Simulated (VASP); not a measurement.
# MnS: convergence with the SCF solver and smearing, part 3 of 4

Aim: find what the SCF solver and smearing change for MnS, and what they cost. The series runs use PBE. The start is a computed cell from the Materials Project.

VASP 6.6.1; PBE, spin-polarised from a ferromagnetic start; plane waves and PAW (Mn_pv, S).

Still holding for the runs below: The magnetic state follows from one typed start and may not be the lowest.

So far. Step 11 (Smearing: ISMEAR = 0, SIGMA = 0.01): The series starts at -7.0386 eV an atom and -2.04 GPa, after 15 cycles in 33 s. The entropy term T·S comes to 0.01 meV an atom in size. Step 12 (Smearing: ISMEAR = 0, SIGMA = 0.05): Against the run before the energy at zero width moves by +0.05 meV an atom and the pressure by +0.06 GPa, after 16 cycles in 32 s. The entropy term T·S comes to 0.44 meV an atom in size.

### 13. Smearing: ISMEAR = 0, SIGMA = 0.1

Contents of INCAR:

```
SYSTEM = MnS
PREC = Accurate
ENCUT = 400
EDIFF = 1E-06
NELM = 100
ISMEAR = 0
SIGMA = 0.1
LREAL = .FALSE.
ALGO = Normal
GGA = PE
NBANDS = 32
ISPIN = 2
MAGMOM = 4 4 0 0
LASPH = .TRUE.
LMAXMIX = 4
LORBIT = 11
LWAVE = .FALSE.
LCHARG = .FALSE.
KPAR = 4
ISIF = 2
```

Contents of POSCAR:

```
MnS
1.0
   -3.6599920274      0.0000000000      0.0000000000
    1.8299960137     -3.1696460735      0.0000000000
    1.8299960137      1.0565486912      5.9418405555
Mn S
2 2
Direct
    0.0000000000      0.0000000000      0.0000000000
    0.0000000000      0.5000000000      0.5000000000
    0.4999991000      0.7499995500      0.2499986500
    0.5000009000      0.2500004500      0.7500013500
```

Contents of KPOINTS:

```
Automatic mesh
0
Gamma
9 9 9
0 0 0
```

Potentials, in the order of the species: Mn_pv and S (PBE family, release 64).

The run is started by

```
$ mpirun -np 4 vasp_std
```

What it wrote:

```text
[... set-up lines as in an earlier step ...]
 entering main loop
       N       E                     dE             d eps       ncg     rms          rms(c)
DAV:   1     0.337448698247E+03    0.33745E+03   -0.17896E+04 11768   0.108E+03
DAV:   2    -0.794897265255E+01   -0.34540E+03   -0.32528E+03 11416   0.337E+02
DAV:   3    -0.300229465135E+02   -0.22074E+02   -0.21719E+02 13208   0.928E+01
DAV:   4    -0.304246493681E+02   -0.40170E+00   -0.40125E+00 11696   0.129E+01
[...]
DAV:  14    -0.281581749069E+02   -0.14431E-04   -0.11186E-05 11416   0.212E-02    0.222E-02
DAV:  15    -0.281581764153E+02   -0.15084E-05   -0.44676E-06 12176   0.117E-02    0.375E-03
DAV:  16    -0.281581766882E+02   -0.27289E-06   -0.21258E-07  6144   0.303E-03
   1 F= -.28158177E+02 E0= -.28153966E+02  d E =-.842107E-02  mag=     9.3225
```

Elapsed: 32 s, on 4 MPI ranks of Intel Xeon 6975P-C (Granite Rapids), shared host; peak memory 1.2 GiB.

OUTCAR, selected parts (step 13):

```text
  Total       -0.9523829     -0.9523829     -0.7340562      0.0000000     -0.0000000      0.0000000
  in kB      -22.1365670    -22.1365670    -17.0619245      0.0000000     -0.0000000      0.0000000
  external PRESSURE =     -20.4450195 kB  Pullay stress =       0.0000000 kB

 POSITION                                       TOTAL-FORCE (eV/Angst)
 -----------------------------------------------------------------------------------
      0.00000      0.00000      0.00000        -0.000000      0.000000     -0.000000
      1.83000     -1.05655      2.97092        -0.000000     -0.000000      0.000000
      0.00000     -2.11310      1.48545        -0.000000      0.000000     -0.000000
     -0.00000      0.00000      4.45639         0.000000      0.000000     -0.000000
 -----------------------------------------------------------------------------------
    total drift:                                0.000000      0.000000      0.000000

  FREE ENERGIE OF THE ION-ELECTRON SYSTEM (eV)
  ---------------------------------------------------
  free  energy   TOTEN  =       -28.1581766882 eV

  energy  without entropy=      -28.1497556182  energy(sigma->0) =      -28.15396615

 magnetization (x)
# of ion       s       p       d       tot
------------------------------------------
    1        0.052   0.040   4.126   4.218
    2        0.052   0.040   4.126   4.218
    3        0.027   0.076   0.000   0.103
    4        0.027   0.076   0.000   0.103
--------------------------------------------------
tot          0.158   0.231   8.251   8.641

[... 2 parts as in an earlier step ...]

[... 1 further part left out ...]
[key lines of the parts left out:]
E-fermi :   6.9397
```

Against the run before the energy at zero width moves by +0.08 meV an atom and the pressure by -0.07 GPa, after 16 cycles in 32 s. The entropy term T·S comes to 2.11 meV an atom in size.

### 14. Smearing: ISMEAR = 0, SIGMA = 0.2

INCAR: that of step 13 with these lines changed.

```diff
@@ -6,3 +6,3 @@
 ISMEAR = 0
-SIGMA = 0.1
+SIGMA = 0.2
 LREAL = .FALSE.
```

POSCAR is that of step 13.

KPOINTS is that of step 13.

The run is started by

```
$ mpirun -np 4 vasp_std
```

What it wrote:

```text
[... set-up lines as in an earlier step ...]
 entering main loop
       N       E                     dE             d eps       ncg     rms          rms(c)
DAV:   1     0.337429609061E+03    0.33743E+03   -0.17896E+04 11768   0.108E+03
DAV:   2    -0.796536684008E+01   -0.34539E+03   -0.32529E+03 11416   0.337E+02
DAV:   3    -0.300413255282E+02   -0.22076E+02   -0.21719E+02 13208   0.928E+01
DAV:   4    -0.304431098617E+02   -0.40178E+00   -0.40134E+00 11696   0.129E+01
[...]
DAV:  14    -0.281715752393E+02   -0.14932E-04   -0.11408E-05 11424   0.217E-02    0.235E-02
DAV:  15    -0.281715771082E+02   -0.18689E-05   -0.46212E-06 12192   0.126E-02    0.425E-03
DAV:  16    -0.281715774602E+02   -0.35198E-06   -0.22789E-07  6184   0.331E-03
   1 F= -.28171577E+02 E0= -.28153035E+02  d E =-.370856E-01  mag=     9.2709
```

Elapsed: 32 s, on 4 MPI ranks; peak memory 1.2 GiB.

Parts of OUTCAR (step 14):

```text
  Total       -1.0596112     -1.0596112     -0.8555749      0.0000000     -0.0000000      0.0000000
  in kB      -24.6289108    -24.6289108    -19.8864250      0.0000000     -0.0000000      0.0000000
  external PRESSURE =     -23.0480822 kB  Pullay stress =       0.0000000 kB

 POSITION                                       TOTAL-FORCE (eV/Angst)
 -----------------------------------------------------------------------------------
      0.00000      0.00000      0.00000         0.000000      0.000000      0.000000
      1.83000     -1.05655      2.97092         0.000000     -0.000000     -0.000000
      0.00000     -2.11310      1.48545        -0.000000     -0.000000      0.000000
     -0.00000      0.00000      4.45639         0.000000     -0.000000      0.000000
 -----------------------------------------------------------------------------------
    total drift:                                0.000000      0.000000      0.000000

  FREE ENERGIE OF THE ION-ELECTRON SYSTEM (eV)
  ---------------------------------------------------
  free  energy   TOTEN  =       -28.1715774602 eV

  energy  without entropy=      -28.1344919016  energy(sigma->0) =      -28.15303468

 magnetization (x)
# of ion       s       p       d       tot
------------------------------------------
    1        0.052   0.040   4.110   4.202
    2        0.052   0.040   4.110   4.202
    3        0.027   0.072   0.000   0.098
    4        0.027   0.072   0.000   0.098
--------------------------------------------------
tot          0.157   0.223   8.221   8.600

[... 2 parts as in an earlier step ...]

[... 1 further part left out ...]
[key lines of the parts left out:]
E-fermi :   6.9411
```

Against the run before the energy at zero width moves by +0.23 meV an atom and the pressure by -0.26 GPa, after 16 cycles in 32 s. The entropy term T·S comes to 9.27 meV an atom in size.

### 15. Smearing: ISMEAR = 0, SIGMA = 0.5

INCAR: that of step 14 with these lines changed.

```diff
@@ -6,3 +6,3 @@
 ISMEAR = 0
-SIGMA = 0.2
+SIGMA = 0.5
 LREAL = .FALSE.
```

POSCAR is that of step 14.

KPOINTS is that of step 14.

The run is started by

```
$ mpirun -np 4 vasp_std
```

What it wrote:

```text
[... set-up lines as in an earlier step ...]
 entering main loop
       N       E                     dE             d eps       ncg     rms          rms(c)
DAV:   1     0.337297070643E+03    0.33730E+03   -0.17896E+04 11768   0.108E+03
DAV:   2    -0.808387681829E+01   -0.34538E+03   -0.32537E+03 11416   0.337E+02
DAV:   3    -0.301607462357E+02   -0.22077E+02   -0.21713E+02 13208   0.928E+01
DAV:   4    -0.305630391454E+02   -0.40229E+00   -0.40184E+00 11696   0.129E+01
[...]
DAV:  14    -0.282744596707E+02   -0.17781E-04   -0.12579E-05 11520   0.232E-02    0.226E-02
DAV:  15    -0.282744615300E+02   -0.18592E-05   -0.40347E-06 12152   0.124E-02    0.447E-03
DAV:  16    -0.282744619208E+02   -0.39082E-06   -0.24470E-07  6072   0.369E-03
   1 F= -.28274462E+02 E0= -.28148509E+02  d E =-.251905E+00  mag=     9.0738
```

Elapsed: 38 s, on 4 MPI ranks; peak memory 1.1 GiB; 2.5 min of CPU time.

OUTCAR, selected parts (step 15):

```text
  Total       -1.3832382     -1.3832382     -1.1949305      0.0000000     -0.0000000      0.0000000
  in kB      -32.1510860    -32.1510860    -27.7741840      0.0000000     -0.0000000      0.0000000
  external PRESSURE =     -30.6921187 kB  Pullay stress =       0.0000000 kB

 POSITION                                       TOTAL-FORCE (eV/Angst)
 -----------------------------------------------------------------------------------
      0.00000      0.00000      0.00000         0.000000      0.000000     -0.000000
      1.83000     -1.05655      2.97092         0.000000     -0.000000     -0.000000
      0.00000     -2.11310      1.48545        -0.000000     -0.000000      0.000000
     -0.00000      0.00000      4.45639        -0.000000     -0.000000      0.000000
 -----------------------------------------------------------------------------------
    total drift:                                0.000000      0.000000      0.000000

  FREE ENERGIE OF THE ION-ELECTRON SYSTEM (eV)
  ---------------------------------------------------
  free  energy   TOTEN  =       -28.2744619208 eV

  energy  without entropy=      -28.0225567059  energy(sigma->0) =      -28.14850931

 magnetization (x)
# of ion       s       p       d       tot
------------------------------------------
    1        0.051   0.038   4.047   4.136
    2        0.051   0.038   4.047   4.136
    3        0.025   0.057   0.000   0.082
    4        0.025   0.057   0.000   0.082
--------------------------------------------------
tot          0.153   0.190   8.093   8.436

[... 2 parts as in an earlier step ...]

[... 1 further part left out ...]
[key lines of the parts left out:]
E-fermi :   6.9199
```

Against the run before the energy at zero width moves by +1.13 meV an atom and the pressure by -0.76 GPa, after 16 cycles in 38 s. The entropy term T·S comes to 62.98 meV an atom in size.

### 16. Smearing: ISMEAR = 1, SIGMA = 0.01

INCAR: that of step 15 with these lines changed.

```diff
@@ -5,4 +5,4 @@
 NELM = 100
-ISMEAR = 0
-SIGMA = 0.5
+ISMEAR = 1
+SIGMA = 0.01
 LREAL = .FALSE.
```

POSCAR is that of step 15.

KPOINTS is that of step 15.

The run is started by

```
$ mpirun -np 4 vasp_std
```

What it wrote:

```text
[... set-up lines as in an earlier step ...]
 entering main loop
       N       E                     dE             d eps       ncg     rms          rms(c)
DAV:   1     0.337455081293E+03    0.33746E+03   -0.17896E+04 11768   0.108E+03
DAV:   2    -0.794403372627E+01   -0.34540E+03   -0.32531E+03 11416   0.337E+02
DAV:   3    -0.300168098103E+02   -0.22073E+02   -0.21718E+02 13208   0.928E+01
DAV:   4    -0.304184509380E+02   -0.40164E+00   -0.40124E+00 11696   0.129E+01
[...]
DAV:  13    -0.281544890848E+02   -0.24679E-04   -0.20770E-05 11824   0.272E-02    0.571E-02
DAV:  14    -0.281544945366E+02   -0.54519E-05   -0.84179E-06 11616   0.199E-02    0.163E-02
DAV:  15    -0.281544944264E+02    0.11024E-06   -0.43423E-06 12248   0.112E-02
   1 F= -.28154494E+02 E0= -.28154493E+02  d E =-.496028E-05  mag=     9.3250
```

Wall time 28 s (4 MPI ranks); peak memory 1.2 GiB.

Parts of OUTCAR (step 16):

```text
  Total       -0.9524951     -0.9524951     -0.7328774      0.0000000     -0.0000000      0.0000000
  in kB      -22.1391747    -22.1391747    -17.0345247      0.0000000     -0.0000000      0.0000000
  external PRESSURE =     -20.4376247 kB  Pullay stress =       0.0000000 kB

 POSITION                                       TOTAL-FORCE (eV/Angst)
 -----------------------------------------------------------------------------------
      0.00000      0.00000      0.00000         0.000000     -0.000000     -0.000000
      1.83000     -1.05655      2.97092         0.000000      0.000000     -0.000000
      0.00000     -2.11310      1.48545        -0.000000     -0.000000      0.000000
     -0.00000      0.00000      4.45639        -0.000000     -0.000000      0.000000
 -----------------------------------------------------------------------------------
    total drift:                                0.000000      0.000000      0.000000

  FREE ENERGIE OF THE ION-ELECTRON SYSTEM (eV)
  ---------------------------------------------------
  free  energy   TOTEN  =       -28.1544944264 eV

  energy  without entropy=      -28.1544894661  energy(sigma->0) =      -28.15449277

 magnetization (x)
# of ion       s       p       d       tot
------------------------------------------
    1        0.052   0.040   4.127   4.219
    2        0.052   0.040   4.127   4.219
    3        0.027   0.075   0.000   0.103
    4        0.027   0.075   0.000   0.103
--------------------------------------------------
tot          0.159   0.231   8.253   8.643

[... 2 parts as in an earlier step ...]

[... 1 further part left out ...]
[key lines of the parts left out:]
E-fermi :   6.9360
```

Against the first of the series the energy at zero width stays within 0.01 meV an atom; the pressure moves by -0.01 GPa, after 15 cycles in 28 s. The entropy term T·S comes to 0.00 meV an atom in size.

### 17. Smearing: ISMEAR = 1, SIGMA = 0.05

INCAR: that of step 16 with these lines changed.

```diff
@@ -6,3 +6,3 @@
 ISMEAR = 1
-SIGMA = 0.01
+SIGMA = 0.05
 LREAL = .FALSE.
```

POSCAR is that of step 16.

KPOINTS is that of step 16.

The run is started by

```
$ mpirun -np 4 vasp_std
```

What it wrote:

```text
[... set-up lines as in an earlier step ...]
 entering main loop
       N       E                     dE             d eps       ncg     rms          rms(c)
DAV:   1     0.337455142531E+03    0.33746E+03   -0.17896E+04 11768   0.108E+03
DAV:   2    -0.794402276777E+01   -0.34540E+03   -0.32529E+03 11416   0.337E+02
DAV:   3    -0.300165515500E+02   -0.22073E+02   -0.21719E+02 13208   0.928E+01
DAV:   4    -0.304181619872E+02   -0.40161E+00   -0.40116E+00 11696   0.129E+01
[...]
DAV:  14    -0.281542859021E+02   -0.12709E-04   -0.11259E-05 11432   0.210E-02    0.191E-02
DAV:  15    -0.281542869668E+02   -0.10647E-05   -0.38570E-06 12208   0.104E-02    0.334E-03
DAV:  16    -0.281542870640E+02   -0.97275E-07   -0.19725E-07  6112   0.270E-03
   1 F= -.28154287E+02 E0= -.28154413E+02  d E =0.378518E-03  mag=     9.3340
```

Run time: 39 s. Hardware: 4 MPI ranks; peak memory 1.2 GiB; 2.5 min of CPU time.

From OUTCAR (step 17):

```text
  Total       -0.9282738     -0.9282738     -0.7084306      0.0000000     -0.0000000      0.0000000
  in kB      -21.5761915    -21.5761915    -16.4662995      0.0000000     -0.0000000      0.0000000
  external PRESSURE =     -19.8728942 kB  Pullay stress =       0.0000000 kB

 POSITION                                       TOTAL-FORCE (eV/Angst)
 -----------------------------------------------------------------------------------
      0.00000      0.00000      0.00000         0.000000      0.000000     -0.000000
      1.83000     -1.05655      2.97092         0.000000      0.000000      0.000000
      0.00000     -2.11310      1.48545         0.000000     -0.000000     -0.000000
     -0.00000      0.00000      4.45639        -0.000000     -0.000000     -0.000000
 -----------------------------------------------------------------------------------
    total drift:                                0.000000      0.000000      0.000000

  FREE ENERGIE OF THE ION-ELECTRON SYSTEM (eV)
  ---------------------------------------------------
  free  energy   TOTEN  =       -28.1542870640 eV

  energy  without entropy=      -28.1546655824  energy(sigma->0) =      -28.15441324

 magnetization (x)
# of ion       s       p       d       tot
------------------------------------------
    1        0.052   0.040   4.129   4.221
    2        0.052   0.040   4.129   4.221
    3        0.027   0.076   0.000   0.104
    4        0.027   0.076   0.000   0.104
--------------------------------------------------
tot          0.159   0.233   8.258   8.650

[... 2 parts as in an earlier step ...]

[... 1 further part left out ...]
[key lines of the parts left out:]
E-fermi :   6.9412
```

Against the run before the energy at zero width moves by +0.02 meV an atom and the pressure by +0.06 GPa, after 16 cycles in 39 s. The entropy term T·S comes to 0.09 meV an atom in size.

### 18. Smearing: ISMEAR = 1, SIGMA = 0.1

INCAR: that of step 17 with these lines changed.

```diff
@@ -6,3 +6,3 @@
 ISMEAR = 1
-SIGMA = 0.05
+SIGMA = 0.1
 LREAL = .FALSE.
```

POSCAR is that of step 17.

KPOINTS is that of step 17.

The run is started by

```
$ mpirun -np 4 vasp_std
```

What it wrote:

```text
[... set-up lines as in an earlier step ...]
 entering main loop
       N       E                     dE             d eps       ncg     rms          rms(c)
DAV:   1     0.337455157173E+03    0.33746E+03   -0.17896E+04 11768   0.108E+03
DAV:   2    -0.794372149673E+01   -0.34540E+03   -0.32528E+03 11416   0.337E+02
DAV:   3    -0.300165011345E+02   -0.22073E+02   -0.21719E+02 13208   0.928E+01
DAV:   4    -0.304181451296E+02   -0.40164E+00   -0.40119E+00 11696   0.129E+01
[...]
DAV:  14    -0.281539853740E+02   -0.14196E-04   -0.11226E-05 11464   0.212E-02    0.212E-02
DAV:  15    -0.281539866732E+02   -0.12992E-05   -0.42888E-06 12160   0.113E-02    0.348E-03
DAV:  16    -0.281539868864E+02   -0.21314E-06   -0.20429E-07  6176   0.288E-03
   1 F= -.28153987E+02 E0= -.28154169E+02  d E =0.546239E-03  mag=     9.3453
```

The job ended after 25 s (4 MPI ranks; peak memory 1.2 GiB; 97 s of CPU time).

From OUTCAR (step 18):

```text
  Total       -0.9010938     -0.9010938     -0.6775787      0.0000000     -0.0000000      0.0000000
  in kB      -20.9444365    -20.9444365    -15.7491964      0.0000000     -0.0000000      0.0000000
  external PRESSURE =     -19.2126898 kB  Pullay stress =       0.0000000 kB

 POSITION                                       TOTAL-FORCE (eV/Angst)
 -----------------------------------------------------------------------------------
      0.00000      0.00000      0.00000         0.000000      0.000000      0.000000
      1.83000     -1.05655      2.97092         0.000000      0.000000     -0.000000
      0.00000     -2.11310      1.48545        -0.000000     -0.000000      0.000000
     -0.00000      0.00000      4.45639        -0.000000     -0.000000      0.000000
 -----------------------------------------------------------------------------------
    total drift:                                0.000000      0.000000      0.000000

  FREE ENERGIE OF THE ION-ELECTRON SYSTEM (eV)
  ---------------------------------------------------
  free  energy   TOTEN  =       -28.1539868864 eV

  energy  without entropy=      -28.1545331256  energy(sigma->0) =      -28.15416897

 magnetization (x)
# of ion       s       p       d       tot
------------------------------------------
    1        0.052   0.040   4.132   4.225
    2        0.052   0.040   4.132   4.225
    3        0.027   0.077   0.000   0.105
    4        0.027   0.077   0.000   0.105
--------------------------------------------------
tot          0.159   0.235   8.265   8.659

[... 2 parts as in an earlier step ...]

[... 1 further part left out ...]
[key lines of the parts left out:]
E-fermi :   6.9384
```

Against the run before the energy at zero width moves by +0.06 meV an atom and the pressure by +0.07 GPa, after 16 cycles in 25 s. The entropy term T·S comes to 0.14 meV an atom in size.

(Continued in part 4 of 4.)

[Lines on the potential files, build, host, timing and source positions are cut from VASP's logs without a mark.]

[Logs are printed without paths, hosts, clocks, repeated set-up lines and the standing remarks that a program may print on its own settings, such as how far it seeks lower states.]

[Hosts, paths, dates, database ids (printed as entryN), source tags and the programs' standing remarks are cut or masked in the printed files.]

[A measured line is paired with the nearest computed mode of its activity, which favours agreement.]

[In band tables of VASP the shares of atoms and orbitals are scaled to a sum of 1 inside the atoms' spheres.]
